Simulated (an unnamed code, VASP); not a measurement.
## Si in VASP and in the unnamed code

Contents of INCAR:

```
ALGO = Normal
EDIFF = 1E-6
ENCUT = 520
GGA = PE
ISIF = 2
ISMEAR = 0
LASPH = True
LCHARG = False
LREAL = False
LWAVE = False
NBANDS = 11
NELM = 80
PREC = Accurate
SIGMA = 0.05
```

KPOINTS

```
k-points
0
Gamma
  8 8 8
```

File POSCAR:

```
Si
1.0
    0.0000000000      2.7348812168      2.7348812168
    2.7348812168      0.0000000000      2.7348812168
    2.7348812168      2.7348812168      0.0000000000
Si
2
Direct
    0.5065816387      0.4934183613      0.4890306022
    0.7434183613      0.7565816387      0.7609693978
```

Input for the unnamed code:

```yaml
crystal:
  lattice:
    - [0.0, 2.7348812168, 2.7348812168]
    - [2.7348812168, 0.0, 2.7348812168]
    - [2.7348812168, 2.7348812168, 0.0]
  atoms:
    - { symbol: Si, position: [0.5065816387, 0.4934183613, 0.4890306022] }
    - { symbol: Si, position: [0.7434183613, 0.7565816387, 0.7609693978] }
basis:
  ecutwfc: 420
kpoints:
  mp_grid: { grid: [8, 8, 8] }
hamiltonian:
  xc: pbe
  pseudopotentials: { kind: paw }
scf:
  occupations: { method: gaussian, width: 0.05 }
output:
  forces: true
  stress: true
  eigenvalues: true
```

Change from the starting cell: mode 4 frozen in at -0.048 Å and mode 5 at -0.012 Å (largest displacements).

Alike in both runs: task single point; functional PBE; k mesh 8 × 8 × 8; occupations gaussian, width 0.05 eV; no spin polarisation.

|  | VASP | unnamed code |
| --- | --- | --- |
| version | VASP 6.6.1 | unnamed code |
| potentials or method | VASP PAW PBE potentials, release 64 (Si), cutoff 520 eV | scalar-relativistic, plane waves, PAW |
| valence electrons in the cell | 8 | 8 |

The unnamed code gave:

```
gap on the k mesh at the Fermi level (eV)                     : 0.04
least direct gap on the mesh (eV)                             : 1.79
pressure (GPa)                                                : 0.3
traceless stress, the component that is largest in VASP (GPa) : -3.44
rms of the force components (eV/Å)                            : 0.738
```

Which values does VASP return?

gap on the k mesh at the Fermi level (eV): 0.04; least direct gap on the mesh (eV): 1.80; pressure (GPa): 0.3; traceless stress, the component that is largest in VASP (GPa): -3.42; rms of the force components (eV/Å): 0.737.

Atom by atom the forces differ by 0.001 eV/Å (rms over components).

Time and hardware:

|  | VASP | unnamed code |
| --- | --- | --- |
| wall time | not given | 9 s |
| run on | 1 core | 1 thread |
| processor | Intel Xeon Platinum 8259CL (Skylake/Cascade Lake) | Arm Neoverse N1 |
| launch command | `mpirun -np 1 vasp_std > vasp.out` | `dft run input.yaml --threads 1 --pin off --max-ram 2048MiB --backend cpu --events-out ev --progress --plain --runs-dir out` |

Each run was timed once on a shared host, so it is rough. A time includes anything else that the run computed. The unnamed code was a development build.
